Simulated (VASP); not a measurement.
# Settings for GaSb: self-consistent run

GaSb, F-43m (no. 216), 2 atoms in the cell. PBE0; PAW potentials Sb, Ga_d (PBE set). VASP 6.6.1.

Wanted: energy within 2 meV/atom; gap on the mesh within 0.03 eV.

POSCAR:
```
GaSb
1.0
    0.0000000000      3.0590000000      3.0590000000
    3.0590000000      0.0000000000      3.0590000000
    3.0590000000      3.0590000000      0.0000000000
Sb Ga
1 1
Direct
    0.7500000000      0.7500000000      0.7500000000
    0.0000000000      0.0000000000      0.0000000000
```

## How exact exchange is summed

| How exact exchange is summed | Energy less reference (meV/atom) | Gap on the mesh (eV) | Time (s) |
|---|---|---|---|
| default | 0.0 | 1.597 | 208 |
| NKREDX = 2 | -7.4 | 1.631 | 123 |
| NKREDY = 2 | -27.9 | 1.631 | 103 |
| NKREDZ = 2 | -65.9 | 1.635 | 130 |
| EVENONLY = T | -18.6 | 1.643 | 124 |
| ODDONLY = T | 2333.9 | 1.039 | 119 |
| LMAXFOCK = 2 | 39.6 | 1.595 | 188 |
| LMAXFOCK = 6 | 0.0 | 1.597 | 238 |
| HFALPHA = 0.5 | 0.0 | 1.597 | 225 |
| HFALPHA = 3.0 | 0.0 | 1.597 | 215 |
| HFRCUT = -1 | 19.6 | 1.558 | 200 |

## Question

For each series: keep the first row unless others stay within half of the tolerance and take at least 30 % less time, and then take the fastest.

## Answer

- how exact exchange is summed: default

## The input

INCAR.step1:
```
SYSTEM = GaSb
PREC = Accurate
ENCUT = 450
EDIFF = 1E-5
ISMEAR = 0
SIGMA = 0.02
LREAL = .False.
LASPH = .True.
ALGO = Normal
NELM = 100
ISIF = 2
LWAVE = .True.
LCHARG = .False.
GGA = PE
```

INCAR.step2, as INCAR.step1 but for:
```
- EDIFF = 1E-5
- LWAVE = .True.
+ EDIFF = 1E-7
+ LWAVE = .False.
+ PRECFOCK = Fast
+ ISTART = 1
+ LHFCALC = .True.
+ AEXX = 0.25
```

KPOINTS:
```
k-points
0
Gamma
  4 4 4
```

Commands (each step's output is kept before the next begins):
```
cat potpaw_PBE.64/Sb/POTCAR potpaw_PBE.64/Ga_d/POTCAR > POTCAR
cp INCAR.step1 INCAR
mpirun -np 1 vasp_std > vasp.out
cp INCAR.step2 INCAR
mpirun -np 1 vasp_std > vasp.out
```

The chosen input took VASP 6.6.1 208 s on 1 core (Intel Xeon Platinum 8488C (Sapphire Rapids)), a shared host.

## An input that fails: NKRED = 2 on an odd mesh

VASP's message: internal error in FOCK_FCC: number of k-points incorrect 1 27 2 2 2 If you are not a developer, you should not encounter this problem. Please submit a bug report.

k mesh: 4 × 4 × 4 becomes 3 × 3 × 3.

Changes against the starting input:
```
(all steps)
+ NKRED = 2
(KPOINTS)
-k-points
+Automatic mesh
-  4 4 4
+  3 3 3
+  0 0 0
```
